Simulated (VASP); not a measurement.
# ZnSn3 (Fm-3m) in VASP: single point with r2SCAN

Aim: the single point of ZnSn3 with r2SCAN.

Everything below comes from runs of VASP 6.6.1. Logs are shortened: lines on timing, memory, paths and dates and some standing lists are left out, and cuts for length are marked.

## 1. The cell of the first run

Symmetry: Fm-3m, No. 225, cubic system. Conventional cell: a = 7.384 Å, b = 7.384 Å, c = 7.384 Å, α = 90.00°, β = 90.00°, γ = 90.00°. Within 4.2 Å of Zn (site symmetry m-3m) lie 14 Sn at 3.20 to 3.69 Å. Sn (site symmetry -43m) has 4 Zn at 3.20 Å and 10 Sn at 3.20 to 3.69 Å within 4.2 Å. Sn (site symmetry m-3m) has 8 Sn at 3.20 Å and 6 Zn at 3.69 Å within 4.2 Å.

## 2. Single point, r2SCAN (strained)

POSCAR

```
ZnSn3
1.0
    0.0000000000      3.6919603622      3.6919603622
    3.6919603622      0.0000000000      3.6919603622
    3.6919603622      3.6919603622      0.0000000000
Zn Sn
1 3
Direct
    0.0000000000      0.0000000000      0.0000000000
    0.2500000000      0.2500000000      0.2500000000
    0.7500000000      0.7500000000      0.7500000000
    0.5000000000      0.5000000000      0.5000000000
```

INCAR.step1

```
ALGO = Normal ; EDIFF = 1E-4
ENCUT = 520 ; GGA = PE
ISMEAR = 0 ; LASPH = True
LCHARG = False ; LREAL = False
LWAVE = True ; NBANDS = 35
NELM = 100 ; PREC = Accurate
SIGMA = 0.1
```

INCAR.step2

```
ALGO = Normal ; EDIFF = 1E-7
ENCUT = 520 ; ISIF = 2
ISMEAR = 0 ; ISTART = 1
LASPH = True ; LCHARG = True
LELF = True ; LMIXTAU = True
LREAL = False ; LVHAR = True
LWAVE = False ; METAGGA = R2SCAN
NBANDS = 35 ; NELM = 100
PREC = Accurate ; SIGMA = 0.1
```

KPOINTS

```
k-points
0
Gamma
  10 10 10
```

Potentials or basis: VASP PAW PBE potentials, release 64 (Zn, Sn_d).

On the command line:

```
cat potpaw_PBE.64/Zn/POTCAR potpaw_PBE.64/Sn_d/POTCAR > POTCAR
cp INCAR.step1 INCAR
mpirun -np 1 vasp_std > vasp.out
cp INCAR.step2 INCAR
mpirun -np 1 vasp_std > vasp.out
```

OUTCAR:

```text
EDIFF = 1E-7
   ENCUT = 520
   ISIF = 2
   ISMEAR = 0
   ISTART = 1
   LASPH = True
   LREAL = False
   METAGGA = R2SCAN
   NELM = 100
   PREC = Accurate

 ion  position               nearest neighbor table
   1  0.000  0.000  0.000-   2 3.20   3 3.20   3 3.20   3 3.20   3 3.20   2 3.20   2 3.20   2 3.20

   2  0.250  0.250  0.250-   1 3.20   4 3.20   1 3.20   1 3.20   1 3.20   4 3.20   4 3.20   4 3.20
                             3 3.69   3 3.69   3 3.69   3 3.69   3 3.69   3 3.69
   3  0.750  0.750  0.750-   1 3.20   4 3.20   4 3.20   4 3.20   4 3.20   1 3.20   1 3.20   1 3.20
                             2 3.69   2 3.69   2 3.69   2 3.69   2 3.69   2 3.69
   4  0.500  0.500  0.500-   2 3.20   3 3.20   2 3.20   2 3.20   2 3.20   3 3.20   3 3.20   3 3.20

  LATTYP: Found a face centered cubic cell.
 ALAT       =     7.3839207244

  Lattice vectors:

 A1 = (   0.0000000000,   3.6919603622,   3.6919603622)
 A2 = (   3.6919603622,   0.0000000000,   3.6919603622)
 A3 = (   3.6919603622,   3.6919603622,   0.0000000000)

Analysis of symmetry for initial positions (statically):
=====================================================================
 Subroutine PRICEL returns:
 Original cell was already a primitive cell.

 Routine SETGRP: Setting up the symmetry group for a
 face centered cubic supercell.

 Subroutine GETGRP returns: Found 48 space group operations
 (whereof 48 operations were pure point group operations)
 out of a pool of 48 trial point group operations.

The static configuration has the point symmetry O_h .

Analysis of symmetry for dynamics (positions and initial velocities):
=====================================================================
 Subroutine PRICEL returns:
 Original cell was already a primitive cell.

 Routine SETGRP: Setting up the symmetry group for a
 face centered cubic supercell.

 Subroutine GETGRP returns: Found 48 space group operations
 (whereof 48 operations were pure point group operations)
 out of a pool of 48 trial point group operations.

The dynamic configuration has the point symmetry O_h .

 Subroutine INISYM returns: Found 48 space group operations
 (whereof 48 operations are pure point group operations),
 and found     1 'primitive' translations

----------------------------------------------------------------------------------------

                                     Primitive cell

  volume of cell :     100.6471

  direct lattice vectors                    reciprocal lattice vectors
     0.000000000  3.691960362  3.691960362    -0.135429406  0.135429406  0.135429406
     3.691960362  0.000000000  3.691960362     0.135429406 -0.135429406  0.135429406
     3.691960362  3.691960362  0.000000000     0.135429406  0.135429406 -0.135429406

  length of vectors
     5.221220416  5.221220416  5.221220416     0.234570613  0.234570613  0.234570613

  position of ions in fractional coordinates (direct lattice)
     0.000000000  0.000000000  0.000000000
     0.250000000  0.250000000  0.250000000
     0.750000000  0.750000000  0.750000000
     0.500000000  0.500000000  0.500000000

  ion indices of the primitive-cell ions
   primitive index   ion index
                 1           1
                 2           2
                 3           3
                 4           4

----------------------------------------------------------------------------------------

 KPOINTS: k-points

Automatic generation of k-mesh.
 Grid dimensions read from file:
 generate k-points for:   10   10   10

 Generating k-lattice:

  Cartesian coordinates                     Fractional coordinates (reciprocal lattice)
    -0.013542941  0.013542941  0.013542941     0.100000000  0.000000000  0.000000000
     0.013542941 -0.013542941  0.013542941     0.000000000  0.100000000  0.000000000
     0.013542941  0.013542941 -0.013542941     0.000000000  0.000000000  0.100000000

  Length of vectors
     0.023457061  0.023457061  0.023457061

  Shift w.r.t. Gamma in fractional coordinates (k-lattice)
     0.000000000  0.000000000  0.000000000

 Subroutine IBZKPT returns following result:
 ===========================================

 Found     47 irreducible k-points:

 Following reciprocal coordinates:
            Coordinates               Weight
  0.000000  0.000000  0.000000      1.000000
  0.100000  0.000000  0.000000      8.000000
  0.200000  0.000000  0.000000      8.000000
  0.300000  0.000000  0.000000      8.000000
  0.400000  0.000000  0.000000      8.000000
  0.500000  0.000000  0.000000      4.000000
[... 16 lines left out ...]
  0.300000  0.300000  0.000000      6.000000
  0.400000  0.300000  0.000000     24.000000
 [... further k-points ...]
   k-points           NKPTS =     47   k-points in BZ     NKDIM =     47   number of bands    NBANDS=     35
   number of dos      NEDOS =    301   number of ions     NIONS =      4
   total plane-waves  NPLWV =  64000
   dimension x,y,z NGX =    40 NGY =   40 NGZ =   40
   dimension x,y,z NGXF=    80 NGYF=   80 NGZF=   80
   ions per type =               1   3
   NGX,Y,Z   is equivalent  to a cutoff of  12.74, 12.74, 12.74 a.u.
   NGXF,Y,Z  is equivalent  to a cutoff of  25.47, 25.47, 25.47 a.u.
 SYSTEM =  unknown system
   PREC   = accura    normal or accurate (medium, high low for compatibility)
   ISTART =      1    job   : 0-new  1-cont  2-samecut
   ICHARG =      0    charge: 1-file 2-atom 10-const
   ISPIN  =      1    spin polarized calculation?
   LNONCOLLINEAR =      F non collinear calculations
   LSORBIT =      F    spin-orbit coupling
   LASPH  =      T    aspherical Exc in radial PAW
   ENCUT  =  520.0 eV  38.22 Ry    6.18 a.u.   9.71  9.71  9.71*2*pi/ulx,y,z
   NELM   =    100;   NELMIN=  2; NELMDL=  0     # of ELM steps
   EDIFF  = 0.1E-06   stopping-criterion for ELM
   LREAL  =      F    real-space projection
   EDIFFG = 0.1E-05   stopping-criterion for IOM
   NSW    =      0    number of steps for IOM
   IBRION =     -1    ionic relax: 0-MD 1-quasi-New 2-CG
   NFREE  =      0    steps in history (QN), initial steepest desc. (CG)
   ISIF   =      2    stress and relaxation
   ISYM   =      2    0-nonsym 1-usesym 2-fastsym
   POTIM  = 0.5000    time-step for ionic-motion
   TEBEG  =    0.0;   TEEND  =   0.0 temperature during run
   PSTRESS=    0.0 pullay stress
   NELECT =      54.0000    total number of electrons
   NUPDOWN=      -1.0000    fix difference up-down
   EMIN   =  10.00;   EMAX   =-10.00  energy-range for DOS
   EFERMI =   0.00;   METHOD = LEGACY
   ISMEAR =     0;   SIGMA  =   0.10  broadening in eV -4-tet -1-fermi 0-gaus
   EFERMI_NEDOS =   21; number of points for ismear=-14 and -15
   IALGO  =     38    algorithm
   IMIX   =      4    mixing-type and parameters
     AMIX     =   0.40;   BMIX     =  1.00
     AMIX_MAG =   1.60;   BMIX_MAG =  1.00
  volume/ion in A,a.u.               =      25.16       169.80
  Fermi-wavevector in a.u.,A,eV,Ry     =   1.330268  2.513842 24.077036  1.769612
  Thomas-Fermi vector in A             =   2.459367
   LORBIT       =      0    0 simple, 1 ext, 2 COOP (PROOUT), +10 PAW based schemes
   METAGGA = R2SCAN    functional components
   LHFCALC =     F    Hartree Fock is set to
   AEXX    =    0.0000 exact exchange contribution
   IVDW    =     0    specifies the selected vdW correction
   LEPSILON=     F    determine dielectric tensor
   LRPA    =     F    only Hartree local field effects (RPA)
 non-spin polarized calculation
 Gauss-broadening in eV      SIGMA  =   0.10
  energy-cutoff  :      520.00
  volume of cell :      100.65
 maximum number of plane-waves:      2737
   NGX = 19   NGY = 19   NGZ = 19

 number of electron      53.9999996 magnetization

 Free energy of the ion-electron system (eV)
  ---------------------------------------------------
  ext. energy  EPLUGINS =         0.00000000
  ---------------------------------------------------
  free energy    TOTEN  =       -81.91266058 eV

  energy without entropy =      -81.89724132  energy(sigma->0) =      -81.90495095

 E-fermi :   6.7754     XC(G=0): -11.2553

 val. band max:        6.7577310373   @ k =   0.3000   0.2000   0.1000
 cond. band min:       6.7836575864   @ k =  -0.4000   0.3000   0.0000
 fundamental gap:      0.0259265492
 Fermi energy:         6.7753681488

 k-point     1 :       0.0000    0.0000    0.0000
  band No.  band energies     occupation
      1     -15.4586      2.00000
      2     -15.4586      2.00000
      3     -15.4483      2.00000
      4     -15.4483      2.00000
      5     -15.4483      2.00000
      6     -15.3971      2.00000
[... 27 lines left out ...]
     34      11.7093      0.00000
     35      11.7093      0.00000

 k-point     2 :       0.1000    0.0000    0.0000
  band No.  band energies     occupation
      1     -15.4549      2.00000
      2     -15.4549      2.00000
      3     -15.4529      2.00000
      4     -15.4520      2.00000
      5     -15.4520      2.00000
      6     -15.3941      2.00000
[... 27 lines left out ...]
     34      12.0926      0.00000
     35      12.0926      0.00000

 k-point     3 :       0.2000    0.0000    0.0000
  band No.  band energies     occupation
      1     -15.4613      2.00000
      2     -15.4613      2.00000
      3     -15.4583      2.00000
      4     -15.4432      2.00000
      5     -15.4432      2.00000
      6     -15.3874      2.00000
[... 27 lines left out ...]
     34      13.0709      0.00000
     35      13.0710      0.00000

 k-point     4 :       0.3000    0.0000    0.0000
  band No.  band energies     occupation
      1     -15.4706      2.00000
      2     -15.4706      2.00000
      3     -15.4573      2.00000
      4     -15.4262      2.00000
      5     -15.4262      2.00000
      6     -15.3806      2.00000
[... 27 lines left out ...]
     34      13.0254      0.00000
     35      14.2630      0.00000

 k-point     5 :       0.4000    0.0000    0.0000
  band No.  band energies     occupation
      1     -15.4773      2.00000
      2     -15.4773      2.00000
      3     -15.4508      2.00000
      4     -15.4067      2.00000
      5     -15.4067      2.00000
      6     -15.3758      2.00000
[... 638 lines left out ...]
 k-point    22 :      -0.2000    0.2000    0.0000
  band No.  band energies     occupation
      1     -15.4772      2.00000
      2     -15.4662      2.00000
      3     -15.4556      2.00000
      4     -15.4287      2.00000
      5     -15.4199      2.00000
      6     -15.3859      2.00000
[... 27 lines left out ...]
     34      12.0428      0.00000
     35      14.5454      0.00000

 k-point    23 :       0.3000    0.3000    0.0000
  band No.  band energies     occupation
      1     -15.4818      2.00000
      2     -15.4818      2.00000
      3     -15.4304      2.00000
      4     -15.4295      2.00000
      5     -15.4254      2.00000
      6     -15.3838      2.00000
[... 27 lines left out ...]
     34      12.5631      0.00000
     35      13.4534      0.00000

 k-point    24 :       0.4000    0.3000    0.0000
  band No.  band energies     occupation
      1     -15.4848      2.00000
      2     -15.4830      2.00000
      3     -15.4290      2.00000
      4     -15.4262      2.00000
      5     -15.4203      2.00000
      6     -15.3720      2.00000
[... 27 lines left out ...]
     34      12.6074      0.00000
     35      12.7593      0.00000

 [... further k-points ...]

------------------------ aborting loop because EDIFF is reached ----------------------------------------

  FORCE on cell =-STRESS in cart. coord.  units (eV):
  Direction    XX          YY          ZZ          XY          YZ          ZX
  --------------------------------------------------------------------------------------
  -------------------------------------------------------------------------------------
  Total       -0.4742825     -0.4742825     -0.4742825      0.0000000      0.0000000      0.0000000
  in kB       -7.5499932     -7.5499932     -7.5499932      0.0000000      0.0000000      0.0000000
  external PRESSURE =      -7.5499932 kB  Pullay stress =       0.0000000 kB

 VOLUME and BASIS-vectors are now :
 -----------------------------------------------------------------------------
  energy-cutoff  :      520.00
  volume of cell :      100.65
      direct lattice vectors                 reciprocal lattice vectors
     0.000000000  3.691960362  3.691960362    -0.135429406  0.135429406  0.135429406
     3.691960362  0.000000000  3.691960362     0.135429406 -0.135429406  0.135429406
     3.691960362  3.691960362  0.000000000     0.135429406  0.135429406 -0.135429406

 POSITION                                       TOTAL-FORCE (eV/Angst)
 -----------------------------------------------------------------------------------
      0.00000      0.00000      0.00000        -0.000000      0.000000      0.000000
      1.84598      1.84598      1.84598        -0.000000     -0.000000      0.000000
      5.53794      5.53794      5.53794         0.000000      0.000000     -0.000000
      3.69196      3.69196      3.69196        -0.000000      0.000000      0.000000
 -----------------------------------------------------------------------------------
    total drift:                               -0.000000      0.000000      0.000000

  FREE ENERGIE OF THE ION-ELECTRON SYSTEM (eV)
  ---------------------------------------------------
  free  energy   TOTEN  =       -81.9126605830 eV

  energy  without entropy=      -81.8972413154  energy(sigma->0) =      -81.90495095
```

Run time: 7.1 min. Hardware: 1 thread of Intel Xeon Platinum 8488C (Sapphire Rapids), shared host; peak memory 0.34 GiB.

What came out:

* Free energy: -81.9127 eV
* Pressure: -0.8 GPa
* Band gap on the k mesh: zero (bands 27 and 28 overlap by 4.50 eV)

Levels at points of the mesh, in eV from the Fermi level:
```csv
k point,band 23,band 24,band 25,band 26,band 27,band 28,band 29,band 30,band 31,band 32
"(0.00, 0.00, 0.00)",-3.48,-1.17,-1.17,-1.17,-0.97,-0.97,-0.97,0.47,0.94,0.94
"(0.50, 0.00, 0.00)",-4.88,-2.63,-2.25,-2.25,-1.30,-1.30,2.24,2.48,4.18,4.18
"(0.50, 0.50, 0.00)",-5.99,-4.25,-4.25,-4.01,3.19,3.19,3.47,3.99,4.09,4.09
```

Caveat: the cell differs from its parent crystal (strained); the PAW data sets were made with another functional, which shifts forces and pressure a little; spin-orbit coupling is left out, which moves the levels of the heavy elements.
